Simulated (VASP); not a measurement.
# MnS: the band gap up a ladder of functionals, part 4 of 7

Wanted: bands and gap of MnS from one functional after another. The start cell is built, not measured: it takes the structure of a Materials Project entry for MnSe (space group 225 there), with some of its atoms replaced by other elements, volume scaled by an estimate. LASPH is on for some levels and off for others; the table marks which.

VASP 6.6.1, plane waves and PAW; the level of theory is named at each step.

Still holding for the runs below: The cell holds one magnetic atom, so no antiferromagnetic order fits into it. Experiment finds antiferromagnetic order in this phase (below 150 K, arxiv:1108.4537), so this ferromagnetic run describes another state. The k-mesh is coarse for a metal.

So far. Step 4 (Bands with PBE): There is no gap at this level. Step 4 (Bands with PBE): Spin up: of the bands kept, 2 cross the Fermi level on this path. Spin down: of the bands kept, 1 crosses the Fermi level on this path. The relaxed cell has a = 5.112 Å (conventional setting).

### 5. Bands with LDA

This step: LDA, spin-polarised from a ferromagnetic start (one magnetic atom a cell); plane waves and PAW (Mn_pv, S) (VASP 6.6.1).

LDA, the lowest rung, knows the local density alone.

The input, INCAR:

```
SYSTEM = MnS
PREC = Accurate
ENCUT = 400
EDIFF = 1E-06
NELM = 100
ISMEAR = 0
SIGMA = 0.02
LREAL = .FALSE.
ALGO = Normal
GGA = CA
NBANDS = 22
ISPIN = 2
MAGMOM = 4 0
LMAXMIX = 4
LORBIT = 11
LWAVE = .FALSE.
LCHARG = .FALSE.
KPAR = 4
```

The input, POSCAR:

```
MnS
1.0
    0.0000000000      2.5558353322      2.5558353322
    2.5558353322      0.0000000000      2.5558353322
    2.5558353322      2.5558353322      0.0000000000
Mn S
1 1
Direct
    0.0000000000      0.0000000000      0.0000000000
    0.5000000000      0.5000000000      0.5000000000
```

The input, KPOINTS:

```
Automatic mesh
0
Gamma
5 5 5
0 0 0
```

The input, KPOINTS_OPT:

```
Line mode
16
Line-mode
Reciprocal
  0.00000000   0.00000000   0.00000000 GAMMA
  0.50000000   0.00000000   0.50000000 X

  0.50000000   0.00000000   0.50000000 X
  0.50000000   0.25000000   0.75000000 W

  0.50000000   0.25000000   0.75000000 W
  0.37500000   0.37500000   0.75000000 K

  0.37500000   0.37500000   0.75000000 K
  0.00000000   0.00000000   0.00000000 GAMMA

  0.00000000   0.00000000   0.00000000 GAMMA
  0.50000000   0.50000000   0.50000000 L

  0.50000000   0.50000000   0.50000000 L
  0.62500000   0.25000000   0.62500000 U

  0.62500000   0.25000000   0.62500000 U
  0.50000000   0.25000000   0.75000000 W

  0.50000000   0.25000000   0.75000000 W
  0.50000000   0.50000000   0.50000000 L

  0.50000000   0.50000000   0.50000000 L
  0.37500000   0.37500000   0.75000000 K

  0.62500000   0.25000000   0.62500000 U
  0.50000000   0.00000000   0.50000000 X
```

The projector-augmented-wave data sets are Mn_pv and S (PBE family, release 64).

The run is started by

```sh
$ mpirun -np 4 vasp_std
```

The program printed:

```text
[banner, memory and clock lines left out]
running    4 mpi-ranks, on    1 nodes
 distrk:  each k-point on    1 cores,    4 groups
 distr:  one band on    1 cores,    1 groups

 POSCAR found type information on POSCAR MnS
 POSCAR found :  2 types and       2 ions
|                                                                             |
|               ----> ADVICE to this user running VASP <----                  |
|                                                                             |
|     You enforced a specific xc type in the INCAR file but a different       |
|     [... a line on the potential file left out ...]
|     I HOPE YOU KNOW WHAT YOU ARE DOING!                                     |
|                                                                             |

 LDA part: xc-table for (Slater(with rela. corr.)+CA(PZ))
 , standard interpolation
 POSCAR, INCAR and KPOINTS ok, starting setup
 FFT: planning ... GRIDC
 FFT: planning ... GRID_SOFT
 FFT: planning ... GRID
 WAVECAR not read
 entering main loop
       N       E                     dE             d eps       ncg     rms          rms(c)
DAV:   1     0.137077028492E+03    0.13708E+03   -0.84898E+03   880   0.750E+02
DAV:   2    -0.983244076974E+01   -0.14691E+03   -0.13813E+03   982   0.243E+02
DAV:   3    -0.164189137804E+02   -0.65865E+01   -0.64725E+01  1012   0.571E+01
DAV:   4    -0.164794233881E+02   -0.60510E-01   -0.60497E-01   946   0.566E+00
DAV:   5    -0.164802164560E+02   -0.79307E-03   -0.79306E-03  1024   0.651E-01    0.121E+01
DAV:   6    -0.154612649922E+02    0.10190E+01   -0.55583E+00   996   0.274E+01    0.110E+01
DAV:   7    -0.152048438439E+02    0.25642E+00   -0.85928E-01   982   0.132E+01    0.526E+00
DAV:   8    -0.151975948565E+02    0.72490E-02   -0.25150E-02   952   0.111E+00    0.277E+00
DAV:   9    -0.151922495119E+02    0.53453E-02   -0.53361E-03  1120   0.703E-01    0.423E-01
DAV:  10    -0.151926396309E+02   -0.39012E-03   -0.20389E-03   958   0.427E-01    0.126E-01
DAV:  11    -0.151926452231E+02   -0.55922E-05   -0.14994E-04  1046   0.730E-02    0.863E-02
DAV:  12    -0.151926498899E+02   -0.46667E-05   -0.13854E-05  1012   0.280E-02    0.445E-02
DAV:  13    -0.151926509713E+02   -0.10815E-05   -0.17769E-06   904   0.117E-02    0.207E-02
DAV:  14    -0.151926516748E+02   -0.70344E-06   -0.54299E-07   544   0.809E-03
   1 F= -.15192652E+02 E0= -.15192607E+02  d E =-.902703E-04  mag=     4.1680
 Start KPOINTS_OPT (optional k-point list driver)
k-point batch [1-10\160]
       N       E                     dE             ncg
DAV:   1    -0.628081227341E+03   -0.25552E+04      888
DAV:   2    -0.208074932248E+04   -0.14527E+04      994
DAV:   3    -0.214384289970E+04   -0.63094E+02      958
DAV:   4    -0.214442185064E+04   -0.57895E+00      892
DAV:   5    -0.214442975262E+04   -0.79020E-02      940
DAV:   6    -0.214442992895E+04   -0.17633E-03      938
DAV:   7    -0.214442993343E+04   -0.44794E-05      916
DAV:   8    -0.214442993354E+04   -0.10939E-06      518
[...]
k-point batch [151-160\160]
       N       E                     dE             ncg
DAV:   1    -0.689799399192E+03   -0.73209E+04      880
DAV:   2    -0.213105808142E+04   -0.14413E+04      880
DAV:   3    -0.219495960939E+04   -0.63902E+02     1104
DAV:   4    -0.219563521898E+04   -0.67561E+00      988
DAV:   5    -0.219564506270E+04   -0.98437E-02     1048
DAV:   6    -0.219564530049E+04   -0.23779E-03     1050
DAV:   7    -0.219564530737E+04   -0.68755E-05     1066
DAV:   8    -0.219564530755E+04   -0.18387E-06      770
```

It took 10 s on 4 MPI ranks of Intel Xeon 6975P-C (Granite Rapids), shared host; peak memory 0.58 GiB; 39 s of CPU time.

Parts of OUTCAR (step 5):

```text
   NELECT =      19.0000    total number of electrons

 E-fermi :   6.8782

 spin component 1
 k-point     1 :       0.0000    0.0000    0.0000
  band No.  band energies     occupation
    ...
      8       3.9509      1.00000
      9       3.9509      1.00000
     10       4.9886      1.00000
     11       4.9886      1.00000
     12       4.9886      1.00000
     13       9.0960      0.00000
     14      15.7807      0.00000
     15      15.7807      0.00000
     16      15.7807      0.00000
     17      17.5805      0.00000
    ...

 k-point     2 :       0.2000    0.0000    0.0000
  band No.  band energies     occupation
    ...
      8       4.0942      1.00000
      9       4.0942      1.00000
     10       4.6153      1.00000
     11       6.2324      1.00000
     12       6.2324      1.00000
     13      10.6851      0.00000
     14      14.0790      0.00000
     15      14.9644      0.00000
     16      14.9644      0.00000
     17      17.3166      0.00000
    ...

  Total       -2.6278662     -2.6278662     -2.6278662      0.0000000      0.0000000     -0.0000000
  in kB     -126.0913309   -126.0913309   -126.0913309      0.0000000      0.0000000     -0.0000000
  external PRESSURE =    -126.0913309 kB  Pullay stress =       0.0000000 kB

 POSITION                                       TOTAL-FORCE (eV/Angst)
 -----------------------------------------------------------------------------------
      0.00000      0.00000      0.00000         0.000000     -0.000000      0.000000
      2.55584      2.55584      2.55584        -0.000000      0.000000      0.000000
 -----------------------------------------------------------------------------------
    total drift:                                0.000000     -0.000000     -0.000000

  FREE ENERGIE OF THE ION-ELECTRON SYSTEM (eV)
  ---------------------------------------------------
  free  energy   TOTEN  =       -15.1926516748 eV

  energy  without entropy=      -15.1925614044  energy(sigma->0) =      -15.19260654

 magnetization (x)
# of ion       s       p       d       tot
------------------------------------------
    1        0.044   0.032   3.756   3.833
    2        0.025   0.033   0.000   0.058
--------------------------------------------------
tot          0.070   0.065   3.756   3.891

[... 8 parts as in an earlier step ...]

[... 14 further parts left out ...]
```

The PAW data sets were made with PBE, though LDA sets exist; this is a small mismatch. At this level the cell is under a tension of 12.6 GPa, so at these settings it is away from equilibrium.

Numbers from this step:

- SCF cycles: 14
- free energy (TOTEN): -15.19 eV
- Fermi energy: 6.878 eV
- pressure: -12.61 GPa
- moment of the cell, from the last line of the log: 4.168 μB

Spin up. The electronic bands at the labelled points (eV, zero at the Fermi level; # counts the bands kept):

```csv
point,#5,#6,#7,#8,#9,#10,#11,#12
Γ,-2.93,-1.89,-1.89,-1.89,2.22,8.90,8.90,8.90
0.47 of the way,-2.79,-1.65,-1.65,-1.17,4.41,6.67,6.77,9.14
X,-2.63,-2.20,-2.20,-1.72,1.14,5.73,10.62,12.57
0.53 of the way,-2.20,-2.17,-2.08,-1.69,2.59,6.16,9.23,9.56
W,-2.24,-2.20,-1.92,-1.69,4.58,7.03,7.38,7.38
0.53 of the way,-2.28,-2.08,-1.79,-1.41,3.56,6.58,8.32,8.35
K,-2.29,-2.04,-1.75,-1.08,2.84,6.47,8.75,9.38
0.53 of the way,-2.54,-1.89,-1.57,0.44,4.80,6.71,6.85,7.18
Γ,-2.93,-1.89,-1.89,-1.89,2.22,8.90,8.90,8.90
0.53 of the way,-2.66,-2.22,-0.15,-0.15,3.89,7.26,7.26,7.42
L,-2.37,-1.98,0.84,0.84,2.92,5.56,5.56,9.26
0.47 of the way,-2.36,-2.05,-0.54,0.16,3.87,5.45,6.80,8.76
U,-2.29,-2.04,-1.75,-1.08,2.84,6.47,8.75,9.38
0.53 of the way,-2.27,-2.09,-1.80,-1.47,3.74,6.62,8.15,8.21
W,-2.24,-2.20,-1.92,-1.69,4.58,7.03,7.38,7.38
0.47 of the way,-2.38,-2.08,-0.95,-0.45,4.74,4.94,7.64,8.30
L,-2.37,-1.98,0.84,0.84,2.92,5.56,5.56,9.26
0.53 of the way,-2.36,-2.06,-0.78,0.01,3.80,5.69,7.12,8.58
K,-2.29,-2.04,-1.75,-1.08,2.84,6.47,8.75,9.38
jump to U,-2.29,-2.04,-1.75,-1.08,2.84,6.47,8.75,9.38
0.53 of the way,-2.22,-2.16,-2.12,-1.71,1.68,5.89,10.03,11.36
X,-2.63,-2.20,-2.20,-1.72,1.14,5.73,10.62,12.57
```

Of the projections kept (Mn, S), the largest for each band there; the rest of the weight can lie on other orbitals:

```csv
point,#5,#6,#7,#8,#9,#10,#11,#12
Γ,Mn 1.00,S 0.95,S 0.95,S 0.95,S 0.55,Mn 1.00,Mn 1.00,Mn 1.00
X,Mn 1.00,Mn 1.00,Mn 1.00,Mn 0.96,Mn 0.89,Mn 1.00,S 0.80,Mn 0.61
W,Mn 0.92,Mn 1.00,Mn 0.96,Mn 0.94,Mn 0.59,Mn 0.84,S 0.59,S 0.59
K,Mn 1.00,Mn 0.96,Mn 0.95,Mn 0.76,Mn 0.80,Mn 0.56,S 0.79,Mn 0.73
Γ,Mn 1.00,S 0.95,S 0.95,S 0.95,S 0.55,Mn 1.00,Mn 1.00,Mn 1.00
L,Mn 1.00,Mn 0.96,Mn 0.60,Mn 0.60,Mn 0.54,Mn 1.00,Mn 1.00,S 0.52
```

Spin down. Electronic bands along the path, in eV, zero at the Fermi level; # counts the bands kept:

```csv
point,#1,#2,#3,#4,#5,#6,#7
Γ,-1.68,-1.68,-1.68,-0.12,-0.12,-0.12,0.00
0.47 of the way,-4.60,-2.74,-2.74,-0.66,0.20,1.02,1.02
X,-5.84,-3.30,-3.30,-1.27,0.45,1.17,1.17
0.53 of the way,-5.60,-4.12,-3.98,-0.32,0.77,1.09,1.18
W,-5.01,-5.01,-4.41,0.66,0.66,0.93,1.18
0.53 of the way,-5.33,-4.99,-3.89,0.14,0.95,1.13,1.19
K,-5.43,-5.06,-3.54,-0.11,1.03,1.20,1.24
0.53 of the way,-4.83,-3.34,-3.16,0.30,0.50,0.79,0.95
Γ,-1.68,-1.68,-1.68,-0.12,-0.12,-0.12,0.00
0.53 of the way,-4.90,-3.03,-3.03,0.41,0.41,0.49,1.89
L,-6.76,-3.62,-3.62,0.92,0.92,1.14,3.15
0.47 of the way,-6.37,-4.18,-3.61,0.65,0.92,1.04,2.03
U,-5.43,-5.06,-3.54,-0.11,1.03,1.20,1.24
0.53 of the way,-5.31,-4.97,-3.98,0.20,0.93,1.09,1.18
W,-5.01,-5.01,-4.41,0.66,0.66,0.93,1.18
0.47 of the way,-6.09,-4.43,-3.73,0.67,0.73,1.08,1.79
L,-6.76,-3.62,-3.62,0.92,0.92,1.14,3.15
0.53 of the way,-6.25,-4.32,-3.61,0.58,0.93,1.03,1.87
K,-5.43,-5.06,-3.54,-0.11,1.03,1.20,1.24
jump to U,-5.43,-5.06,-3.54,-0.11,1.03,1.20,1.24
0.53 of the way,-5.75,-3.93,-3.38,-0.86,0.70,1.14,1.18
X,-5.84,-3.30,-3.30,-1.27,0.45,1.17,1.17
```

Of the projections kept (Mn, S), the largest for each band there; the rest of the weight can lie on other orbitals:

```csv
point,#1,#2,#3,#4,#5,#6,#7
Γ,S 0.96,S 0.96,S 0.96,Mn 1.00,Mn 1.00,Mn 1.00,Mn 1.00
X,S 0.82,S 0.89,S 0.89,Mn 1.00,Mn 1.00,Mn 1.00,Mn 1.00
W,S 0.78,S 0.78,S 0.67,Mn 0.94,Mn 0.94,Mn 1.00,Mn 1.00
K,S 0.79,S 0.70,S 0.72,Mn 0.95,Mn 1.00,Mn 0.97,Mn 0.98
Γ,S 0.96,S 0.96,S 0.96,Mn 1.00,Mn 1.00,Mn 1.00,Mn 1.00
L,S 0.64,S 0.59,S 0.59,Mn 1.00,Mn 1.00,Mn 0.97,Mn 0.77
```

Spin moment in the PAW sphere by atom:

```csv
atom,spin moment in the PAW sphere (μB)
Mn1,3.83
S2,0.06
```

There is no gap at this level.

### 6. Bands with PBEsol

This step: PBEsol, spin-polarised from a ferromagnetic start (one magnetic atom a cell); plane waves and PAW (Mn_pv, S) (VASP 6.6.1).

PBEsol restores the gradient expansion of exchange and is tuned for the cells of solids.

Changes to INCAR since step 5:

```diff
@@ -9,3 +9,3 @@
 ALGO = Normal
-GGA = CA
+GGA = PS
 NBANDS = 22
```

POSCAR is that of step 5.

KPOINTS is that of step 5.

KPOINTS_OPT is that of step 5.

The run is started by

```sh
$ mpirun -np 4 vasp_std
```

The program printed:

```text
[banner, memory and clock lines left out]
running    4 mpi-ranks, on    1 nodes
[...]
[... a notice as in an earlier step ...]

 LDA part: xc-table for (Slater+PW92), standard interpolation
 POSCAR, INCAR and KPOINTS ok, starting setup
[...]
entering main loop
       N       E                     dE             d eps       ncg     rms          rms(c)
DAV:   1     0.137642133751E+03    0.13764E+03   -0.85049E+03   880   0.751E+02
DAV:   2    -0.955110404129E+01   -0.14719E+03   -0.13819E+03   982   0.243E+02
DAV:   3    -0.160960569822E+02   -0.65450E+01   -0.64923E+01  1006   0.571E+01
DAV:   4    -0.161561858723E+02   -0.60129E-01   -0.60116E-01   958   0.565E+00
[...]
DAV:  12    -0.149366597316E+02   -0.13774E-04   -0.30811E-05  1018   0.413E-02    0.615E-02
DAV:  13    -0.149366666299E+02   -0.68983E-05   -0.26308E-06   922   0.138E-02    0.341E-02
DAV:  14    -0.149366675952E+02   -0.96528E-06   -0.17593E-06   918   0.885E-03
   1 F= -.14936668E+02 E0= -.14936312E+02  d E =-.711005E-03  mag=     4.2277
 Start KPOINTS_OPT (optional k-point list driver)
k-point batch [1-10\160]
       N       E                     dE             ncg
DAV:   1    -0.611896079421E+03   -0.25390E+04      888
DAV:   2    -0.206574058849E+04   -0.14538E+04      994
DAV:   3    -0.212822845772E+04   -0.62488E+02      958
DAV:   4    -0.212880364067E+04   -0.57518E+00      892
DAV:   5    -0.212881157042E+04   -0.79298E-02      940
DAV:   6    -0.212881174707E+04   -0.17665E-03      922
DAV:   7    -0.212881175180E+04   -0.47333E-05      932
DAV:   8    -0.212881175192E+04   -0.11777E-06      512
[...]
k-point batch [151-160\160]
       N       E                     dE             ncg
DAV:   1    -0.689240614652E+03   -0.73203E+04      888
DAV:   2    -0.211491339543E+04   -0.14257E+04      886
DAV:   3    -0.217816094049E+04   -0.63248E+02     1092
DAV:   4    -0.217883596291E+04   -0.67502E+00      994
DAV:   5    -0.217884598305E+04   -0.10020E-01     1048
DAV:   6    -0.217884622749E+04   -0.24443E-03     1050
DAV:   7    -0.217884623460E+04   -0.71140E-05     1066
DAV:   8    -0.217884623479E+04   -0.19087E-06      770
```

Wall time 10 s (4 MPI ranks); peak memory 0.57 GiB.

OUTCAR, selected parts (step 6):

```text
  Total       -1.8324985     -1.8324985     -1.8324985     -0.0000000     -0.0000000     -0.0000000
  in kB      -87.9276795    -87.9276795    -87.9276795     -0.0000000     -0.0000000     -0.0000000
  external PRESSURE =     -87.9276795 kB  Pullay stress =       0.0000000 kB

 POSITION                                       TOTAL-FORCE (eV/Angst)
 -----------------------------------------------------------------------------------
      0.00000      0.00000      0.00000         0.000000      0.000000      0.000000
      2.55584      2.55584      2.55584        -0.000000     -0.000000     -0.000000
 -----------------------------------------------------------------------------------
    total drift:                                0.000000     -0.000000     -0.000000

  FREE ENERGIE OF THE ION-ELECTRON SYSTEM (eV)
  ---------------------------------------------------
  free  energy   TOTEN  =       -14.9366675952 eV

  energy  without entropy=      -14.9359565901  energy(sigma->0) =      -14.93631209

 magnetization (x)
# of ion       s       p       d       tot
------------------------------------------
    1        0.048   0.037   3.844   3.929
    2        0.025   0.013   0.000   0.037
--------------------------------------------------
tot          0.073   0.050   3.844   3.966

[... 2 parts as in an earlier step ...]

[... 1 further part left out ...]
[key lines of the parts left out:]
E-fermi :   7.1748
```

The PAW data sets were made with PBE, which is usual practice but a small mismatch for other functionals. At this level the cell is under a tension of 8.8 GPa, so at these settings it is away from equilibrium.

Spin up. The electronic bands at the labelled points (eV, zero at the Fermi level; # counts the bands kept):

```csv
point,#5,#6,#7,#8,#9,#10,#11,#12
Γ,-3.19,-1.98,-1.98,-1.98,2.07,8.70,8.70,8.70
0.47 of the way,-3.06,-1.85,-1.85,-1.39,4.25,6.47,6.64,8.98
X,-2.90,-2.49,-2.49,-1.99,0.95,5.52,10.54,12.46
0.53 of the way,-2.49,-2.46,-2.33,-1.95,2.42,5.97,9.11,9.40
W,-2.50,-2.49,-2.20,-1.93,4.43,6.86,7.22,7.22
0.53 of the way,-2.56,-2.36,-2.05,-1.63,3.39,6.42,8.19,8.19
K,-2.58,-2.32,-2.01,-1.29,2.66,6.31,8.63,9.22
0.53 of the way,-2.82,-2.14,-1.77,0.27,4.65,6.54,6.70,6.99
Γ,-3.19,-1.98,-1.98,-1.98,2.07,8.70,8.70,8.70
0.53 of the way,-2.94,-2.47,-0.32,-0.32,3.73,7.08,7.08,7.29
L,-2.65,-2.26,0.66,0.66,2.76,5.39,5.39,9.15
0.47 of the way,-2.65,-2.32,-0.77,-0.03,3.70,5.30,6.63,8.64
U,-2.58,-2.32,-2.01,-1.29,2.66,6.31,8.63,9.22
0.53 of the way,-2.56,-2.37,-2.06,-1.70,3.57,6.46,7.98,8.07
W,-2.50,-2.49,-2.20,-1.93,4.43,6.86,7.22,7.22
0.47 of the way,-2.67,-2.36,-1.18,-0.66,4.58,4.78,7.48,8.17
L,-2.65,-2.26,0.66,0.66,2.76,5.39,5.39,9.15
0.53 of the way,-2.64,-2.33,-1.01,-0.19,3.63,5.54,6.95,8.45
K,-2.58,-2.32,-2.01,-1.29,2.66,6.31,8.63,9.22
jump to U,-2.58,-2.32,-2.01,-1.29,2.66,6.31,8.63,9.22
0.53 of the way,-2.51,-2.45,-2.35,-1.98,1.50,5.69,9.93,11.22
X,-2.90,-2.49,-2.49,-1.99,0.95,5.52,10.54,12.46
```

Of the projections kept (Mn, S), the largest for each band there; the rest of the weight can lie on other orbitals:

```csv
point,#5,#6,#7,#8,#9,#10,#11,#12
Γ,Mn 1.00,S 0.95,S 0.95,S 0.95,S 0.55,Mn 1.00,Mn 1.00,Mn 1.00
X,Mn 1.00,Mn 1.00,Mn 1.00,Mn 0.95,Mn 0.88,Mn 1.00,S 0.80,Mn 0.60
W,Mn 0.91,Mn 1.00,Mn 0.96,Mn 0.93,Mn 0.58,Mn 0.84,S 0.59,S 0.59
K,Mn 1.00,Mn 0.96,Mn 0.95,Mn 0.74,Mn 0.80,Mn 0.55,S 0.79,Mn 0.72
Γ,Mn 1.00,S 0.95,S 0.95,S 0.95,S 0.55,Mn 1.00,Mn 1.00,Mn 1.00
L,Mn 1.00,Mn 0.96,Mn 0.58,Mn 0.58,Mn 0.53,Mn 1.00,Mn 1.00,S 0.52
```

There is no gap at this level.

[end of part 4 of 7]

[Lines on the potential files, build, host, timing and source positions are cut from VASP's logs without a mark.]

[Logs are printed without paths, hosts, clocks, repeated set-up lines and the standing remarks that a program may print on its own settings, such as how far it seeks lower states.]

[Hosts, paths, dates, database ids (printed as entryN), source tags and the programs' standing remarks are cut or masked in the printed files.]

[A measured line is paired with the nearest computed mode of its activity, which favours agreement.]

[In band tables of VASP the shares of atoms and orbitals are scaled to a sum of 1 inside the atoms' spheres.]
